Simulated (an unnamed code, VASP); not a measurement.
# NaH: VASP beside the unnamed code, part 2 of 3

One calculation is typed for both programs; each brings its own data sets and cutoff. How far apart do they land?  The cell comes out of the VASP series on this material, whose earlier steps may have relaxed, scaled or displaced it; both programs get it as it stands.

VASP 6.6.1 and the unnamed code.

So far: Starting point; the unnamed code: relaxation of cell and atoms, r2SCAN with rVV10.

**3. VASP: relaxation of cell and atoms, r2SCAN with rVV10**

Level of this step: r2SCAN with rVV10; plane waves and PAW (Na_pv, H) (VASP).

The same cell, functional, mesh and smearing now go to VASP, with its own data sets and cutoff.

Lines of VASP's logs that name or quote its potential files are left out.

File INCAR:

```
SYSTEM = NaH
PREC = Accurate
ENCUT = 450
EDIFF = 1E-06
NELM = 100
ISMEAR = 0
SIGMA = 0.03
LREAL = .FALSE.
ALGO = Normal
METAGGA = R2SCAN
LUSE_VDW = .TRUE.
IVDW_NL = 2
BPARAM = 11.95
CPARAM = 0.0093
LASPH = .TRUE.
NBANDS = 10
LORBIT = 11
LWAVE = .FALSE.
LCHARG = .FALSE.
KPAR = 4
IBRION = 2
NSW = 50
ISIF = 3
EDIFFG = -0.006
```

File POSCAR:

```
NaH
1.0
    0.0000000000      2.3828734615      2.3828734615
    2.3828734615      0.0000000000      2.3828734615
    2.3828734615      2.3828734615      0.0000000000
Na H
1 1
Direct
    0.0000000000      0.0000000000      0.0000000000
    0.5000000000      0.5000000000      0.5000000000
```

File KPOINTS:

```
Automatic mesh
0
Gamma
8 8 8
0 0 0
```

PAW data sets: Na_pv and H (PBE family, release 64).

Run with:

```console
mpirun -np 4 vasp_std
```

Numbers of over 12 decimals in the logs are rounded to 6 here.

Output:

```text
[banner, memory and clock lines left out]
running    4 mpi-ranks, on    1 nodes
 distrk:  each k-point on    1 cores,    4 groups
 distr:  one band on    1 cores,    1 groups

 POSCAR found type information on POSCAR NaH
 POSCAR found :  2 types and       2 ions
|                                                                             |
|               ----> ADVICE to this user running VASP <----                  |
|                                                                             |
|     You have switched on vdW-DFT.                                           |
|     This routine was written and supplied by Jiri Klimes. We recommend      |
|     that you carefully read and cite the following publications:            |
|       J. Klimes, D.R. Bowler, A. Michelides                                 |
|          J. Phys.: Cond Matt. 22 022201 (2010)                              |
|       J. Klimes, D.R. Bowler, A. Michelides                                 |
|          Phys. Rev. B. 83, 195131 (2011)                                    |
|     and references therein.                                                 |
|                                                                             |

|                                                                             |
|               ----> ADVICE to this user running VASP <----                  |
|                                                                             |
|     You enforced a specific xc type in the INCAR file but a different       |
|     [... a line on the potential file left out ...]
|     I HOPE YOU KNOW WHAT YOU ARE DOING!                                     |
|                                                                             |

 LDA part: xc-table for (None), standard interpolation
 POSCAR, INCAR and KPOINTS ok, starting setup
 FFT: planning ... GRIDC
 FFT: planning ... GRID_SOFT
 FFT: planning ... GRID
 WAVECAR not read
 entering main loop
       N       E                     dE             d eps       ncg     rms          rms(c)
Total rVV10 correction in eV:      0.2730498     8.6478185
Total rVV10 correction in eV:      0.2730498     8.6478185
Total rVV10 correction in eV:      0.2730498     8.6478185
Total rVV10 correction in eV:      0.2730498     8.6478185
DAV:   1     0.275830036630E+02    0.27583E+02   -0.45059E+03   584   0.739E+02
DAV:   2    -0.707685568727E+01   -0.34660E+02   -0.34203E+02   606   0.177E+02
DAV:   3    -0.810645855481E+01   -0.10296E+01   -0.10284E+01   732   0.318E+01
DAV:   4    -0.811328638663E+01   -0.68278E-02   -0.68274E-02   686   0.242E+00
DAV:   5    -0.811335131225E+01   -0.64926E-04   -0.64925E-04   670   0.235E-01    0.306E+00
Total rVV10 correction in eV:      0.2812702     8.6478193
Total rVV10 correction in eV:      0.2812702     8.6478193
Total rVV10 correction in eV:      0.2812702     8.6478193
Total rVV10 correction in eV:      0.2812702     8.6478193
DAV:   6    -0.742598776936E+01    0.68736E+00   -0.31535E-01   606   0.652E+00    0.169E+00
Total rVV10 correction in eV:      0.2945529     8.6478193
Total rVV10 correction in eV:      0.2945529     8.6478193
Total rVV10 correction in eV:      0.2945529     8.6478193
Total rVV10 correction in eV:      0.2945529     8.6478193
DAV:   7    -0.730523253964E+01    0.12076E+00   -0.43580E-01   622   0.344E+00    0.432E-01
Total rVV10 correction in eV:      0.2928698     8.6478193
Total rVV10 correction in eV:      0.2928698     8.6478193
Total rVV10 correction in eV:      0.2928698     8.6478193
Total rVV10 correction in eV:      0.2928698     8.6478193
DAV:   8    -0.730753872342E+01   -0.23062E-02   -0.14350E-02   600   0.729E-01    0.220E-01
Total rVV10 correction in eV:      0.2933749     8.6478193
Total rVV10 correction in eV:      0.2933749     8.6478193
Total rVV10 correction in eV:      0.2933749     8.6478193
Total rVV10 correction in eV:      0.2933749     8.6478193
DAV:   9    -0.730958423993E+01   -0.20455E-02   -0.19186E-03   606   0.488E-01    0.822E-02
Total rVV10 correction in eV:      0.2936086     8.6478193
Total rVV10 correction in eV:      0.2936086     8.6478193
Total rVV10 correction in eV:      0.2936086     8.6478193
Total rVV10 correction in eV:      0.2936086     8.6478193
DAV:  10    -0.730934336084E+01    0.24088E-03   -0.22993E-04   640   0.850E-02    0.675E-03
Total rVV10 correction in eV:      0.2936071     8.6478193
Total rVV10 correction in eV:      0.2936071     8.6478193
Total rVV10 correction in eV:      0.2936071     8.6478193
Total rVV10 correction in eV:      0.2936071     8.6478193
DAV:  11    -0.730939419156E+01   -0.50831E-04   -0.70782E-06   652   0.294E-02    0.164E-03
Total rVV10 correction in eV:      0.2936171     8.6478193
Total rVV10 correction in eV:      0.2936171     8.6478193
Total rVV10 correction in eV:      0.2936171     8.6478193
Total rVV10 correction in eV:      0.2936171     8.6478193
DAV:  12    -0.730941044146E+01   -0.16250E-04   -0.19264E-07   460   0.488E-03    0.723E-04
Total rVV10 correction in eV:      0.2936242     8.6478193
Total rVV10 correction in eV:      0.2936242     8.6478193
Total rVV10 correction in eV:      0.2936242     8.6478193
Total rVV10 correction in eV:      0.2936242     8.6478193
DAV:  13    -0.730941118251E+01   -0.74105E-06   -0.81456E-08   322   0.422E-03
Total rVV10 correction in eV:      0.2936224     8.6478193
[...]
1 F= -.73094112E+01 E0= -.73094112E+01  d E =-.730941E+01
 curvature:   0.00 expect dE= 0.000E+00 dE for cont linesearch  0.000E+00
 trial: gam= 0.00000 g(F)=  0.000E+00 g(S)=  0.611E-04 ort = 0.000E+00 (trialstep = 0.100E+01)
 search vector abs. value=  0.611E-04
 bond charge predicted
       N       E                     dE             d eps       ncg     rms          rms(c)
Total rVV10 correction in eV:      0.2936358     8.6478193
Total rVV10 correction in eV:      0.2936358     8.6478193
Total rVV10 correction in eV:      0.2936358     8.6478193
Total rVV10 correction in eV:      0.2936358     8.6478193
DAV:   1    -0.730963660207E+01   -0.22616E-03   -0.53248E-03   634   0.133E+00    0.895E-02
Total rVV10 correction in eV:      0.2935900     8.6478193
Total rVV10 correction in eV:      0.2935900     8.6478193
Total rVV10 correction in eV:      0.2935900     8.6478193
Total rVV10 correction in eV:      0.2935900     8.6478193
DAV:   2    -0.730949873163E+01    0.13787E-03   -0.11870E-04   744   0.204E-01    0.463E-02
Total rVV10 correction in eV:      0.2935325     8.6478193
Total rVV10 correction in eV:      0.2935325     8.6478193
Total rVV10 correction in eV:      0.2935325     8.6478193
Total rVV10 correction in eV:      0.2935325     8.6478193
DAV:   3    -0.730947761081E+01    0.21121E-04   -0.58551E-05   640   0.142E-01    0.421E-03
Total rVV10 correction in eV:      0.2935217     8.6478193
Total rVV10 correction in eV:      0.2935217     8.6478193
Total rVV10 correction in eV:      0.2935217     8.6478193
Total rVV10 correction in eV:      0.2935217     8.6478193
DAV:   4    -0.730948710969E+01   -0.94989E-05   -0.13688E-06   506   0.199E-02    0.299E-04
Total rVV10 correction in eV:      0.2935209     8.6478193
Total rVV10 correction in eV:      0.2935209     8.6478193
Total rVV10 correction in eV:      0.2935209     8.6478193
Total rVV10 correction in eV:      0.2935209     8.6478193
DAV:   5    -0.730948898894E+01   -0.18792E-05   -0.11586E-07   310   0.537E-03    0.195E-04
Total rVV10 correction in eV:      0.2935197     8.6478193
Total rVV10 correction in eV:      0.2935197     8.6478193
Total rVV10 correction in eV:      0.2935197     8.6478193
Total rVV10 correction in eV:      0.2935197     8.6478193
DAV:   6    -0.730949121829E+01   -0.22293E-05   -0.20410E-08   300   0.197E-03    0.408E-05
Total rVV10 correction in eV:      0.2935196     8.6478193
Total rVV10 correction in eV:      0.2935196     8.6478193
Total rVV10 correction in eV:      0.2935196     8.6478193
Total rVV10 correction in eV:      0.2935196     8.6478193
DAV:   7    -0.730949128644E+01   -0.68157E-07   -0.27066E-09   296   0.682E-04
Total rVV10 correction in eV:      0.2935190     8.6478193
Total rVV10 correction in eV:      0.2935190     8.6478193
Total rVV10 correction in eV:      0.2935190     8.6478193
Total rVV10 correction in eV:      0.2935190     8.6478193
Total rVV10 correction in eV:      0.2935194     8.6478193
Total rVV10 correction in eV:      0.2935194     8.6478193
Total rVV10 correction in eV:      0.2935194     8.6478193
Total rVV10 correction in eV:      0.2935194     8.6478193
   2 F= -.73094913E+01 E0= -.73094913E+01  d E =-.801039E-04
 trial-energy change:   -0.000080  1 .order   -0.000049   -0.000061   -0.000038
 step:   2.6003(harm=  2.6003)  dis= 0.00000  next Energy=    -7.309491 (dE=-0.795E-04)
 bond charge predicted
       N       E                     dE             d eps       ncg     rms          rms(c)
Total rVV10 correction in eV:      0.2935391     8.6478193
Total rVV10 correction in eV:      0.2935391     8.6478193
Total rVV10 correction in eV:      0.2935391     8.6478193
Total rVV10 correction in eV:      0.2935391     8.6478193
DAV:   1    -0.730997500301E+01   -0.48378E-03   -0.13650E-02   632   0.214E+00    0.143E-01
Total rVV10 correction in eV:      0.2934659     8.6478193
Total rVV10 correction in eV:      0.2934659     8.6478193
Total rVV10 correction in eV:      0.2934659     8.6478193
Total rVV10 correction in eV:      0.2934659     8.6478193
DAV:   2    -0.730962678242E+01    0.34822E-03   -0.30457E-04   744   0.327E-01    0.742E-02
Total rVV10 correction in eV:      0.2933737     8.6478193
Total rVV10 correction in eV:      0.2933737     8.6478193
Total rVV10 correction in eV:      0.2933737     8.6478193
Total rVV10 correction in eV:      0.2933737     8.6478193
DAV:   3    -0.730955195781E+01    0.74825E-04   -0.15040E-04   634   0.228E-01    0.674E-03
Total rVV10 correction in eV:      0.2933564     8.6478193
Total rVV10 correction in eV:      0.2933564     8.6478193
Total rVV10 correction in eV:      0.2933564     8.6478193
Total rVV10 correction in eV:      0.2933564     8.6478193
DAV:   4    -0.730956513605E+01   -0.13178E-04   -0.37126E-06   690   0.319E-02    0.500E-04
Total rVV10 correction in eV:      0.2933553     8.6478193
Total rVV10 correction in eV:      0.2933553     8.6478193
Total rVV10 correction in eV:      0.2933553     8.6478193
Total rVV10 correction in eV:      0.2933553     8.6478193
DAV:   5    -0.730956852815E+01   -0.33921E-05   -0.20060E-07   296   0.802E-03    0.330E-04
Total rVV10 correction in eV:      0.2933530     8.6478193
Total rVV10 correction in eV:      0.2933530     8.6478193
Total rVV10 correction in eV:      0.2933530     8.6478193
Total rVV10 correction in eV:      0.2933530     8.6478193
DAV:   6    -0.730957201976E+01   -0.34916E-05   -0.30559E-08   292   0.268E-03    0.599E-05
Total rVV10 correction in eV:      0.2933524     8.6478193
Total rVV10 correction in eV:      0.2933524     8.6478193
Total rVV10 correction in eV:      0.2933524     8.6478193
Total rVV10 correction in eV:      0.2933524     8.6478193
DAV:   7    -0.730957228706E+01   -0.26730E-06   -0.59525E-09   296   0.125E-03
Total rVV10 correction in eV:      0.2933523     8.6478193
Total rVV10 correction in eV:      0.2933523     8.6478193
Total rVV10 correction in eV:      0.2933523     8.6478193
Total rVV10 correction in eV:      0.2933523     8.6478193
Total rVV10 correction in eV:      0.2933522     8.6478193
Total rVV10 correction in eV:      0.2933522     8.6478193
Total rVV10 correction in eV:      0.2933522     8.6478193
Total rVV10 correction in eV:      0.2933522     8.6478193
   3 F= -.73095723E+01 E0= -.73095723E+01  d E =-.161105E-03
 curvature:  -1.30 expect dE=-0.387E-09 dE for cont linesearch -0.387E-09
 trial: gam=-0.00220 g(F)=  0.730E-62 g(S)=  0.298E-09 ort = 0.135E-06 (trialstep = 0.132E+01)
 search vector abs. value=  0.100E-09
 reached required accuracy - stopping structural energy minimisation
```

OUTCAR, selected parts (step 3):

```text
ion  position               nearest neighbor table
   1  0.000  0.000  0.000-
   2  0.500  0.500  0.500-

  LATTYP: Found a face centered cubic cell.
 ALAT       =     4.7657469230

 Subroutine GETGRP returns: Found 48 space group operations
 (whereof 48 operations were pure point group operations)

The static configuration has the point symmetry O_h .

 Found     29 irreducible k-points:

   k-points           NKPTS =     29   k-points in BZ     NKDIM =     29   number of bands    NBANDS=     10

   dimension x,y,z NGX =    24 NGY =   24 NGZ =   24
   dimension x,y,z NGXF=    48 NGYF=   48 NGZF=   48

   ENCUT  =  450.0 eV  33.07 Ry    5.75 a.u.   5.83  5.83  5.83*2*pi/ulx,y,z

   NELECT =       8.0000    total number of electrons

 k-points in reciprocal lattice and weights: Automatic mesh
   0.00000000  0.00000000  0.00000000       0.002
   0.12500000  0.00000000  0.00000000       0.016
   0.25000000  0.00000000  0.00000000       0.016
   0.37500000  0.00000000  0.00000000       0.016
   0.50000000  0.00000000  0.00000000       0.008
   0.12500000  0.12500000  0.00000000       0.012
   0.25000000  0.12500000  0.00000000       0.047
   0.37500000  0.12500000  0.00000000       0.047
   0.50000000  0.12500000  0.00000000       0.047
[...]
-0.37500000  0.50000000  0.12500000       0.023
  -0.25000000  0.50000000  0.25000000       0.012

 average (electrostatic) potential at core
       1 -53.5863       2 -35.8724

 E-fermi :  -1.1369

 k-point     1 :       0.0000    0.0000    0.0000
  band No.  band energies     occupation
      1     -24.0815      2.00000
      2     -24.0810      2.00000
      3     -24.0810      2.00000
      4      -5.0172      2.00000
      5      10.5514      0.00000
      6      15.3500      0.00000
      7      15.3501      0.00000
      8      15.3501      0.00000
      9      16.4312      0.00000
    ...

 k-point     2 :       0.1250    0.0000    0.0000
  band No.  band energies     occupation
      1     -24.0969      2.00000
      2     -24.0833      2.00000
      3     -24.0830      2.00000
      4      -4.7359      2.00000
      5       9.4548      0.00000
      6      12.7669      0.00000
      7      14.5436      0.00000
      8      14.5438      0.00000
      9      17.2956      0.00000
    ...

 k-point     3 :       0.2500    0.0000    0.0000
  band No.  band energies     occupation
      1     -24.1343      2.00000
      2     -24.0876      2.00000
      3     -24.0872      2.00000
      4      -3.9392      2.00000
      5       6.7848      0.00000
      6      11.3938      0.00000
      7      13.6498      0.00000
      8      13.6502      0.00000
      9      17.4840      0.00000
    ...

  Total       -0.0000642     -0.0000642     -0.0000642      0.0000000      0.0000000      0.0000000
  in kB       -0.0038203     -0.0038203     -0.0038203      0.0000000      0.0000000      0.0000000
  external PRESSURE =      -0.0038203 kB  Pullay stress =       0.0000000 kB

  energy-cutoff  :      450.00
  volume of cell :       26.91
      direct lattice vectors                 reciprocal lattice vectors
     0.000000000  2.378528931  2.378528931    -0.210213966  0.210213966  0.210213966
     2.378528931  0.000000000  2.378528931     0.210213966 -0.210213966  0.210213966
     2.378528931  2.378528931 -0.000000000     0.210213966  0.210213966 -0.210213966

 POSITION                                       TOTAL-FORCE (eV/Angst)
 -----------------------------------------------------------------------------------
      0.00000      0.00000      0.00000        -0.000000      0.000000      0.000000
      2.37853      2.37853      2.37853         0.000000     -0.000000     -0.000000
 -----------------------------------------------------------------------------------
    total drift:                                0.000000     -0.000000     -0.000000

  FREE ENERGIE OF THE ION-ELECTRON SYSTEM (eV)
  ---------------------------------------------------
  free  energy   TOTEN  =        -7.3095722871 eV

  energy  without entropy=       -7.3095722871  energy(sigma->0) =       -7.30957229

 reached required accuracy - stopping structural energy minimisation

 total charge
# of ion       s       p       d       tot
------------------------------------------
    1        0.056   5.991   0.000   6.047
    2        0.527   0.001   0.000   0.527
--------------------------------------------------
tot          0.583   5.991   0.000   6.574

[... 3 further parts left out ...]
```

**4. Differences**

Known differences besides the PAW data sets themselves: VASP keeps PBE cores, the unnamed code makes them for the functional; both relaxations stop at a tolerance, which leaves soft axes loose, and VASP keeps its plane-wave basis; the data sets hold 10 valence electrons in the unnamed code (default PAW (the set named soft_2) files) and 8 in VASP; the cutoff is 500 eV in the unnamed code and 450 eV in VASP; the unnamed code adds a Pulay correction to the stress that steers its cell, VASP none. Total energies have different zeros and are not compared.

Compared:

| quantity | unnamed code | VASP | difference |
| --- | --- | --- | --- |
| volume (Å³) | 27.24 | 26.91 | +1.23 % |
| edge a after relaxation, in the typed setting (Å) | 3.377 | 3.364 | +0.41 % |

The walks stopped with 0.02 GPa left in the unnamed code and 0.00 GPa in VASP; each walk ends within a tolerance, so the volume difference is uncertain by about these residues over the bulk modulus, most in soft cells.

A further unnamed-code single point at VASP's end cell gives 0.33 GPa where VASP has 0.00 GPa.

(Part 2 of 3 ends here.)

[Lines on the potential files, build, host, timing and source positions are cut from VASP's logs without a mark.]

[Logs are printed without paths, hosts, clocks, repeated set-up lines and the standing remarks that a program may print on its own settings, such as how far it seeks lower states.]

[Hosts, paths, dates, database ids (printed as entryN), source tags and the programs' standing remarks are cut or masked in the printed files.]
